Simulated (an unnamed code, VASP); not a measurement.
This is a calculation of TiOs for the unnamed code.

The input input.yaml:

```yaml
crystal:
  lattice:
    - [3.08, 0.0154, 0.0]
    - [0.0154, 3.08, 0.0]
    - [0.0, 0.0, 3.08]
  atoms:
    - { symbol: Os, position: [0.0, 0.0, 0.0] }
    - { symbol: Ti, position: [0.5, 0.5, 0.5] }
hamiltonian:
  xc: pbe
  pseudopotentials: { kind: paw }
kpoints:
  mp_grid: { grid: [9, 9, 9] }
scf:
  occupations: { method: fermi_dirac, width: 0.05 }
output:
  forces: true
  stress: true
  eigenvalues: true
```

Potentials or basis: unnamed-code PAW.

Launch:

```sh
$ dft run input.yaml --threads 2 --pin off --max-ram 5632MiB --backend cpu --events-out ev --progress --plain --runs-dir out
```

Question: Translate it to VASP 6.6.1. Potentials there: VASP PAW PBE potentials, release 64 (Os, Ti_sv).

Answer: As run (the cutoff follows the program's own potentials):

File INCAR:

```
SYSTEM = TiOs
PREC = Accurate
ENCUT = 520
EDIFF = 1E-6
ISMEAR = -1
SIGMA = 0.05
LREAL = .False.
LASPH = .True.
NELM = 60
ALGO = Normal
ISIF = 2
LWAVE = .False.
LCHARG = .False.
GGA = PE
```

File KPOINTS:

```
Automatic mesh
0
Gamma
  9 9 9
  0 0 0
```

The input POSCAR:

```
TiOs
1.0
    3.0800000000      0.0154000000      0.0000000000
    0.0154000000      3.0800000000      0.0000000000
    0.0000000000      0.0000000000      3.0800000000
Os Ti
1 1
Direct
    0.0000000000      0.0000000000      0.0000000000
    0.5000000000      0.5000000000      0.5000000000
```

Potentials or basis: VASP PAW PBE potentials, release 64 (Os, Ti_sv).

Run with:

```bash
$ cat potpaw_PBE.64/Os/POTCAR potpaw_PBE.64/Ti_sv/POTCAR > POTCAR
$ mpirun -np 1 vasp_std > vasp.out
```

Both were run:

|  | VASP | unnamed code | unnamed code less VASP |
| --- | --- | --- | --- |
| gap on the k mesh at the Fermi level (eV) | none | none | - |
| pressure (GPa) | 3.5 | 3.7 | +0.19 |
| largest component of the traceless stress (GPa) | 1.11 | 1.11 | +0.001 |

A gap of «none» marks a metal or a gap that the smearing closes. With one functional, cell and mesh, what is left measures potentials, basis and numerics. The two sets of potentials don't hold the same shells in valence.

The runs have no spin-orbit coupling, so splittings on Os are missing.

Cost of the runs:

- unnamed code: 2.8 s of wall time on 2 threads of an Arm Neoverse V1, started by `dft run input.yaml --threads 2 --pin off --max-ram 5632MiB --backend cpu --events-out ev --progress --plain --runs-dir out`.

Each run was timed once on a shared host, so it is rough. A time includes anything else that the run computed. The unnamed code was a development build. These times show the scale of the cost.
